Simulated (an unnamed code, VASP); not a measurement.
## Two plane-wave programs on Li2Pt

```
Li Pt
1.0
     4.18600    0.00000    0.00000
    -2.09300    3.62518    0.00000
     0.00000    0.00000    2.71422
Li Pt
2 1
Direct
  0.33333 0.66667 0.50000
  0.66667 0.33333 0.50000
  0.00000 0.00000 0.00000
```

Change from the starting cell: zz strain of +2 %, PAW files.

Alike in both runs: task electric field gradients; functional LDA; k mesh 9 × 9 × 12; occupations fermi-dirac, width 0.03 eV; no spin polarisation.

|  | VASP | unnamed code |
| --- | --- | --- |
| version | VASP 6.6.1 | unnamed code |
| potentials or method | VASP PAW LDA potentials, release 64 (Li_sv, Pt) | PAW with the unnamed code's default frozen-core files, scalar-relativistic |
| plane-wave cutoff (eV) | 520 | 420 |
| valence electrons in the cell | 16 | 24 |

|  | VASP | unnamed code | unnamed code less VASP |
| --- | --- | --- | --- |
| Vzz of the field gradient on the site that differs most (V/Å²) | -300.7 | -234.0 | +66.67 |

The two sets of potentials don't hold the same shells in valence. The unnamed code warned: «gradients_without_spin_orbit».

 Spin-orbit coupling is left out, which matters for the levels of Pt.

How long it took:

- unnamed code: 5.5 s of wall time on 1 thread of an Arm Neoverse V1, started by `dft run input.yaml --threads 1 --pin off --max-ram 4096MiB --backend cpu --events-out ev --progress --plain --runs-dir out`.

Each time is that of a single run on a shared host, so it is rough. A time includes anything else that the run computed. The unnamed code was a development build.
